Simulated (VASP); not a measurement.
# Nb2AlC (P6_3/mmc) in VASP: further runs, part 2 of 2

VASP 6.6.1.

### Step 5. Single point, PBEsol (13.46 Å³/atom)

This run uses another cell than the first one, of 13.46 Å³/atom.

Input file INCAR:

```
PREC     = Accurate       # precision mode
ENCUT    = 520            # plane-wave cutoff, eV
EDIFF    = 1E-6           # SCF threshold, eV
ISMEAR   = 0              # smearing method
SIGMA    = 0.1            # smearing width, eV
LREAL    = F              # projectors in reciprocal space
LASPH    = T              # aspherical terms in the spheres
NELM     = 80             # most SCF steps
ALGO     = Normal         # electronic algorithm
ISIF     = 2              # what is computed and relaxed
LWAVE    = F              # write WAVECAR
LCHARG   = F              # write CHGCAR
GGA      = PS             # functional
NBANDS   = 43             # bands
```

Input file KPOINTS:

```
regular mesh
0
Gamma
  12 12 4
```

Input file POSCAR:

```
Nb2AlC
1.0
    3.0266578194      0.0000000000      0.0000000000
   -1.5133289097      2.6211625601      0.0000000000
    0.0000000000      0.0000000000     13.5743909867
Al Nb C
2 4 2
Direct
    0.3333333333      0.6666666667      0.7500000000
    0.6666666667      0.3333333333      0.2500000000
    0.3333333333      0.6666666667      0.0908953466
    0.6666666667      0.3333333333      0.5908953466
    0.6666666667      0.3333333333      0.9091046534
    0.3333333333      0.6666666667      0.4091046534
    0.0000000000      0.0000000000      0.0000000000
    0.0000000000      0.0000000000      0.5000000000
```

Potentials or basis: VASP PAW PBE potentials, release 64 (Al, Nb_sv, C).

Launch:

```
> cat potpaw_PBE.64/Al/POTCAR potpaw_PBE.64/Nb_sv/POTCAR potpaw_PBE.64/C/POTCAR > POTCAR
> mpirun -np 1 vasp_std > vasp.out
```

OUTCAR:

```text
PREC = Accurate
   ENCUT = 520
   EDIFF = 1E-6
   ISMEAR = 0
   LREAL = F
   LASPH = T
   NELM = 80
   ISIF = 2
   GGA = PS

 ion  position               nearest neighbor table
   1  0.333  0.667  0.750-   4 2.78   5 2.78   4 2.78   5 2.78   4 2.78   5 2.78
   2  0.667  0.333  0.250-   3 2.78   6 2.78   3 2.78   6 2.78   3 2.78   6 2.78
   3  0.333  0.667  0.091-   7 2.14   7 2.14   7 2.14   2 2.78   2 2.78   2 2.78   5 3.02   5 3.02
                             5 3.02
   4  0.667  0.333  0.591-   8 2.14   8 2.14   8 2.14   1 2.78   1 2.78   1 2.78   6 3.02   6 3.02
                             6 3.02
   5  0.667  0.333  0.909-   7 2.14   7 2.14   7 2.14   1 2.78   1 2.78   1 2.78   3 3.02   3 3.02
[... 1325 lines left out ...]
  in kB      128.7392983    128.7392983    130.4240340     -0.0000000      0.0000000      0.0000000
  external PRESSURE =     129.3008769 kB  Pullay stress =       0.0000000 kB

 VOLUME and BASIS-vectors are now :
 -----------------------------------------------------------------------------
  energy-cutoff  :      520.00
  volume of cell :      107.69
      direct lattice vectors                 reciprocal lattice vectors
     3.026657819  0.000000000  0.000000000     0.330397442  0.190755052  0.000000000
    -1.513328910  2.621162560  0.000000000     0.000000000  0.381510104  0.000000000
     0.000000000  0.000000000 13.574390987     0.000000000  0.000000000  0.073668130

 POSITION                                       TOTAL-FORCE (eV/Angst)
 -----------------------------------------------------------------------------------
     -0.00000      1.74744     10.18079        -0.000000      0.000000      0.000000
      1.51333      0.87372      3.39360        -0.000000     -0.000000      0.000000
     -0.00000      1.74744      1.23385        -0.000000     -0.000000     -0.020201
      1.51333      0.87372      8.02104        -0.000000     -0.000000     -0.020201
      1.51333      0.87372     12.34054        -0.000000      0.000000      0.020201
     -0.00000      1.74744      5.55335         0.000000     -0.000000      0.020201
      0.00000      0.00000      0.00000        -0.000000     -0.000000      0.000000
      0.00000      0.00000      6.78720        -0.000000     -0.000000      0.000000
 -----------------------------------------------------------------------------------
    total drift:                                0.000000     -0.000000      0.000000

  FREE ENERGIE OF THE ION-ELECTRON SYSTEM (eV)
  ---------------------------------------------------
  free  energy   TOTEN  =       -75.7319195634 eV

  energy  without entropy=      -75.7210591463  energy(sigma->0) =      -75.72648935
```

OSZICAR:

```text
N       E                     dE             d eps       ncg     rms          rms(c)
DAV:   1     0.757087261473E+03    0.75709E+03   -0.35074E+04  4902   0.157E+03
DAV:   2    -0.140296684528E+02   -0.77112E+03   -0.74476E+03  5935   0.617E+02
DAV:   3    -0.799137706082E+02   -0.65884E+02   -0.64530E+02  8228   0.136E+02
DAV:   4    -0.840242511719E+02   -0.41105E+01   -0.40746E+01  7724   0.306E+01
DAV:   5    -0.843125218208E+02   -0.28827E+00   -0.28767E+00  8228   0.856E+00    0.232E+01
DAV:   6    -0.756801928412E+02    0.86323E+01   -0.47430E+01  6988   0.324E+01    0.688E+00
DAV:   7    -0.757433722843E+02   -0.63179E-01   -0.47364E+00  7916   0.103E+01    0.417E+00
DAV:   8    -0.757296310712E+02    0.13741E-01   -0.46713E-01  6828   0.325E+00    0.178E+00
DAV:   9    -0.757308126724E+02   -0.11816E-02   -0.72084E-02  7876   0.177E+00    0.622E-01
DAV:  10    -0.757318791044E+02   -0.10664E-02   -0.11212E-02  6740   0.745E-01    0.110E-01
DAV:  11    -0.757318848045E+02   -0.57001E-05   -0.13697E-03  7436   0.246E-01    0.591E-02
DAV:  12    -0.757319185638E+02   -0.33759E-04   -0.15364E-04  7932   0.881E-02    0.188E-02
DAV:  13    -0.757319185865E+02   -0.22697E-07   -0.10203E-05  6932   0.183E-02    0.657E-03
DAV:  14    -0.757319195634E+02   -0.97697E-06   -0.15728E-06  4204   0.113E-02
   1 F= -.75731920E+02 E0= -.75726489E+02  d E =-.108604E-01
```

Wall time 2.3 min (1 thread of Intel Xeon 6975P-C (Granite Rapids), shared host); peak memory 0.37 GiB.

What came out:

| Item | Value |
| --- | --- |
| Free energy | -75.7319 eV |
| Pressure | 12.9 GPa |
| Largest force | 0.020 eV/Å |
| Band gap on the k mesh | zero (bands 33 and 34 overlap by 2.70 eV) |

Forces in eV/Å, atoms in the order of the input:
```
Al   0.000  0.000  0.000
Al   0.000  0.000  0.000
Nb   0.000  0.000 -0.020
Nb   0.000  0.000 -0.020
Nb   0.000  0.000  0.020
Nb   0.000  0.000  0.020
C    0.000  0.000  0.000
C    0.000  0.000  0.000
```

Levels at points of the mesh, in eV from the Fermi level:
```csv
k point,band 31,band 32,band 33,band 34,band 35,band 36
"(0.00, 0.00, 0.00)",-0.34,-0.34,-0.30,-0.30,1.18,1.18
"(0.50, 0.00, 0.00)",-1.34,-1.22,1.22,1.56,1.67,1.84
"(0.00, 0.00, 0.50)",-0.32,-0.32,-0.32,-0.32,1.24,1.24
"(0.50, 0.00, 0.50)",-1.28,-1.28,1.65,1.65,1.78,1.78
```

Caveat: the cell stands under pressure; the PAW data sets were made with another functional, which shifts forces and pressure a little.

### Step 6. Single point, PBEsol (13.89 Å³/atom)

This run uses another cell than the first one, of 13.89 Å³/atom.

Input file INCAR:

```
SYSTEM = Nb2AlC
PREC     = Accurate       ! precision mode
ENCUT    = 520            ! plane-wave cutoff, eV
EDIFF    = 1E-6           ! SCF threshold, eV
ISMEAR   = 0              ! smearing method
SIGMA    = 0.1            ! smearing width, eV
LREAL    = .False.        ! projectors in reciprocal space
LASPH    = .True.         ! aspherical terms in the spheres
NELM     = 60             ! most SCF steps
ALGO     = Normal         ! electronic algorithm
ISIF     = 2              ! what is computed and relaxed
LWAVE    = .False.        ! write WAVECAR
LCHARG   = .False.        ! write CHGCAR
GGA      = PS             ! functional
NBANDS   = 43             ! bands
```

Input file KPOINTS:

```
Automatic mesh
0
Gamma
  12 12 4
  0 0 0
```

Input file POSCAR:

```
Nb2AlC
1.0
    3.0589012872      0.0000000000      0.0000000000
   -1.5294506436      2.6490862224      0.0000000000
    0.0000000000      0.0000000000     13.7138678110
Al Nb C
2 4 2
Direct
    0.3333333333      0.6666666667      0.7500000000
    0.6666666667      0.3333333333      0.2500000000
    0.3333333333      0.6666666667      0.0899667611
    0.6666666667      0.3333333333      0.5899667611
    0.6666666667      0.3333333333      0.9100332389
    0.3333333333      0.6666666667      0.4100332389
    0.0000000000      0.0000000000      0.0000000000
    0.0000000000      0.0000000000      0.5000000000
```

Potentials or basis: VASP PAW PBE potentials, release 64 (Al, Nb_sv, C).

Launch:

```
> cat potpaw_PBE.64/Al/POTCAR potpaw_PBE.64/Nb_sv/POTCAR potpaw_PBE.64/C/POTCAR > POTCAR
> mpirun -np 1 vasp_std > vasp.out
```

OUTCAR:

```text
SYSTEM = Nb2AlC
   PREC = Accurate
   ENCUT = 520
   EDIFF = 1E-6
   ISMEAR = 0
   LREAL = .False.
   LASPH = .True.
   NELM = 60
   ISIF = 2
   GGA = PS

 ion  position               nearest neighbor table
   1  0.333  0.667  0.750-   4 2.82   5 2.82   4 2.82   5 2.82   4 2.82   5 2.82
   2  0.667  0.333  0.250-   3 2.82   6 2.82   3 2.82   6 2.82   3 2.82   6 2.82
   3  0.333  0.667  0.090-   7 2.15   7 2.15   7 2.15   2 2.82   2 2.82   2 2.82   5 3.03   5 3.03
                             5 3.03
   4  0.667  0.333  0.590-   8 2.15   8 2.15   8 2.15   1 2.82   1 2.82   1 2.82   6 3.03   6 3.03
                             6 3.03
   5  0.667  0.333  0.910-   7 2.15   7 2.15   7 2.15   1 2.82   1 2.82   1 2.82   3 3.03   3 3.03
                             3 3.03
   6  0.333  0.667  0.410-   8 2.15   8 2.15   8 2.15   2 2.82   2 2.82   2 2.82   4 3.03   4 3.03
                             4 3.03
   7  0.000  0.000  0.000-   3 2.15   5 2.15   5 2.15   3 2.15   5 2.15   3 2.15
   8  0.000  0.000  0.500-   4 2.15   6 2.15   4 2.15   6 2.15   4 2.15   6 2.15

  LATTYP: Found a hexagonal cell.
 ALAT       =     3.0589012872
 C/A-ratio  =     4.4832658930
[... 204 lines left out ...]
  band No.  band energies     occupation
      1     -44.0743      2.00000
      2     -44.0741      2.00000
      3     -43.9817      2.00000
      4     -43.9814      2.00000
      5     -20.6352      2.00000
      6     -20.6257      2.00000
[... 1093 lines left out ...]
     42      13.5829      0.00000
     43      14.5928      0.00000

 [... further k-points ...]

------------------------ aborting loop because EDIFF is reached ----------------------------------------

  FORCE on cell =-STRESS in cart. coord.  units (eV):
  Direction    XX          YY          ZZ          XY          YZ          ZX
  --------------------------------------------------------------------------------------
  -------------------------------------------------------------------------------------
  Total        4.0040628      4.0040628      4.0937862      0.0000000      0.0000000      0.0000000
  in kB       57.7284571     57.7284571     59.0220417      0.0000000      0.0000000      0.0000000
  external PRESSURE =      58.1596520 kB  Pullay stress =       0.0000000 kB

 VOLUME and BASIS-vectors are now :
 -----------------------------------------------------------------------------
  energy-cutoff  :      520.00
  volume of cell :      111.13
      direct lattice vectors                 reciprocal lattice vectors
     3.058901287  0.000000000  0.000000000     0.326914766  0.188744328  0.000000000
    -1.529450644  2.649086222  0.000000000     0.000000000  0.377488657  0.000000000
     0.000000000  0.000000000 13.713867811     0.000000000  0.000000000  0.072918889

 POSITION                                       TOTAL-FORCE (eV/Angst)
 -----------------------------------------------------------------------------------
     -0.00000      1.76606     10.28540         0.000000     -0.000000      0.000000
      1.52945      0.88303      3.42847         0.000000     -0.000000      0.000000
     -0.00000      1.76606      1.23379        -0.000000      0.000000     -0.018511
      1.52945      0.88303      8.09073         0.000000     -0.000000     -0.018511
      1.52945      0.88303     12.48008         0.000000     -0.000000      0.018511
     -0.00000      1.76606      5.62314        -0.000000      0.000000      0.018511
      0.00000      0.00000      0.00000         0.000000     -0.000000      0.000000
      0.00000      0.00000      6.85693         0.000000     -0.000000      0.000000
 -----------------------------------------------------------------------------------
    total drift:                               -0.000001      0.000000     -0.000000

  FREE ENERGIE OF THE ION-ELECTRON SYSTEM (eV)
  ---------------------------------------------------
  free  energy   TOTEN  =       -75.9339319956 eV

  energy  without entropy=      -75.9215646276  energy(sigma->0) =      -75.92774831
```

stdout:

```text
POSCAR found type information on POSCAR AlNbC
 POSCAR found :  3 types and       8 ions
 scaLAPACK will be used
 -----------------------------------------------------------------------------
|                                                                             |
|                                                                             |
|     You enforced a specific xc type in the INCAR file but a different       |
|     I HOPE YOU KNOW WHAT YOU ARE DOING!                                     |
|                                                                             |
 -----------------------------------------------------------------------------

 LDA part: xc-table for (Slater+PW92), standard interpolation
 POSCAR, INCAR and KPOINTS ok, starting setup
 FFT: planning ... GRIDC
 FFT: planning ... GRID_SOFT
 FFT: planning ... GRID
 WAVECAR not read
 entering main loop
```

Wall time 2 min (1 thread of Intel Xeon 6975P-C (Granite Rapids), shared host); peak memory 0.37 GiB.

What came out:

| Item | Value |
| --- | --- |
| Free energy | -75.9339 eV |
| Pressure | 5.8 GPa |
| Largest force | 0.019 eV/Å |
| Band gap on the k mesh | zero (bands 33 and 34 overlap by 2.59 eV) |

Forces on the atoms (eV/Å):
```
Al   0.000  0.000  0.000
Al   0.000  0.000  0.000
Nb   0.000  0.000 -0.019
Nb   0.000  0.000 -0.019
Nb   0.000  0.000  0.019
Nb   0.000  0.000  0.019
C    0.000  0.000  0.000
C    0.000  0.000  0.000
```

Levels at points of the mesh, in eV from the Fermi level:
```
           k point  band 29  band 30  band 31  band 32  band 33  band 34  band 35  band 36  band 37  band 38
(0.00, 0.00, 0.00)    -1.63    -0.99    -0.34    -0.34    -0.31    -0.31     1.12     1.12     1.24     1.24
(0.50, 0.00, 0.00)    -3.06    -2.61    -1.36    -1.25     1.16     1.54     1.72     1.84     2.04     2.32
(0.00, 0.00, 0.50)    -1.19    -1.19    -0.33    -0.33    -0.33    -0.33     1.18     1.18     1.18     1.18
(0.50, 0.00, 0.50)    -2.91    -2.91    -1.31    -1.31     1.60     1.60     1.75     1.75     1.90     1.90
```

Caveat: the cell stands under pressure; the PAW data sets were made with another functional, which shifts forces and pressure a little.

### Step 7. Single point, PBEsol

This run uses another cell than the first one, of 14.32 Å³/atom.

Input file INCAR:

```
SYSTEM = Nb2AlC
PREC = Accurate ; ENCUT = 520
EDIFF = 1E-7 ; ISMEAR = 0
SIGMA = 0.1 ; LREAL = .False.
LASPH = .True. ; NELM = 60
ALGO = Normal ; ISIF = 2
LWAVE = .False. ; LCHARG = .False.
GGA = PS ; NBANDS = 43
```

KPOINTS is that of step 6.

Input file POSCAR:

```
Nb2AlC
1.0
    3.0904134095      0.0000000000      0.0000000000
   -1.5452067047      2.6763765208      0.0000000000
    0.0000000000      0.0000000000     13.8511550251
Al Nb C
2 4 2
Direct
    0.3333333333      0.6666666667      0.7500000000
    0.6666666667      0.3333333333      0.2500000000
    0.3333333333      0.6666666667      0.0890011488
    0.6666666667      0.3333333333      0.5890011488
    0.6666666667      0.3333333333      0.9109988512
    0.3333333333      0.6666666667      0.4109988512
    0.0000000000      0.0000000000      0.0000000000
    0.0000000000      0.0000000000      0.5000000000
```

Launch:

```
> cat potpaw_PBE.64/Al/POTCAR potpaw_PBE.64/Nb_sv/POTCAR potpaw_PBE.64/C/POTCAR > POTCAR
> mpirun -np 1 vasp_std > vasp.out
```

Wall time 2.6 min (1 thread of Intel Xeon 6975P-C (Granite Rapids), shared host); peak memory 0.38 GiB.

Results (log left out):

```
Free energy            : -75.9944 eV
Pressure               : -0.3 GPa
Largest force          : 0.017 eV/Å
Band gap on the k mesh : zero (bands 33 and 34 overlap by 2.48 eV)
```

Forces on the atoms (eV/Å):
```
Al   0.000  0.000  0.000
Al   0.000  0.000  0.000
Nb   0.000  0.000 -0.017
Nb   0.000  0.000 -0.017
Nb   0.000  0.000  0.017
Nb   0.000  0.000  0.017
C    0.000  0.000  0.000
C    0.000  0.000  0.000
```

Levels at points of the mesh, in eV from the Fermi level:
```
           k point  band 29  band 30  band 31  band 32  band 33  band 34  band 35  band 36  band 37  band 38
(0.00, 0.00, 0.00)    -1.50    -0.94    -0.35    -0.35    -0.32    -0.32     1.07     1.07     1.18     1.18
(0.50, 0.00, 0.00)    -2.98    -2.57    -1.37    -1.28     1.10     1.53     1.77     1.83     1.99     2.27
(0.00, 0.00, 0.50)    -1.13    -1.13    -0.33    -0.33    -0.33    -0.33     1.12     1.12     1.12     1.12
(0.50, 0.00, 0.50)    -2.85    -2.85    -1.33    -1.33     1.54     1.54     1.72     1.72     1.93     1.93
```

Caveat: the PAW data sets were made with another functional, which shifts forces and pressure a little.

### Step 8. The runs side by side

```tsv
task	cell	cutoff (eV)	gap on the mesh (eV)	pressure (GPa)	largest force (eV/Å)
relaxation of shape and atoms at fixed volume	relaxed from a = 3.151, b = 3.151, c = 14.123 Å, angles 90.0, 90.0, 120.0°, 8 atoms, atomic positions A	600	none	-9.7	-
single point	a = 2.960, b = 2.960, c = 13.287 Å, angles 90.0, 90.0, 120.0°, 8 atoms, atomic positions B	520	none	31.2	0.03
single point	a = 2.994, b = 2.994, c = 13.432 Å, angles 90.0, 90.0, 120.0°, 8 atoms, atomic positions C	520	none	21.3	0.02
single point	a = 3.027, b = 3.027, c = 13.574 Å, angles 90.0, 90.0, 120.0°, 8 atoms, atomic positions D	520	none	12.9	0.02
single point	a = 3.059, b = 3.059, c = 13.714 Å, angles 90.0, 90.0, 120.0°, 8 atoms, atomic positions E	520	none	5.8	0.02
single point	a = 3.090, b = 3.090, c = 13.851 Å, angles 90.0, 90.0, 120.0°, 8 atoms, atomic positions F	520	none	-0.3	0.02
```

Alike in all rows: level PBEsol; potentials or basis VASP PAW PBE potentials, release 64 (Al, Nb_sv, C); no spin polarisation; k mesh 12 × 12 × 4; smearing gaussian 0.1 eV.

Caveats: the PAW data sets were made with another functional, which shifts forces and pressure a little; the cell stands under pressure (at least some runs).

Total energies depend on the potentials used, so only differences within one code and one set of settings carry meaning.
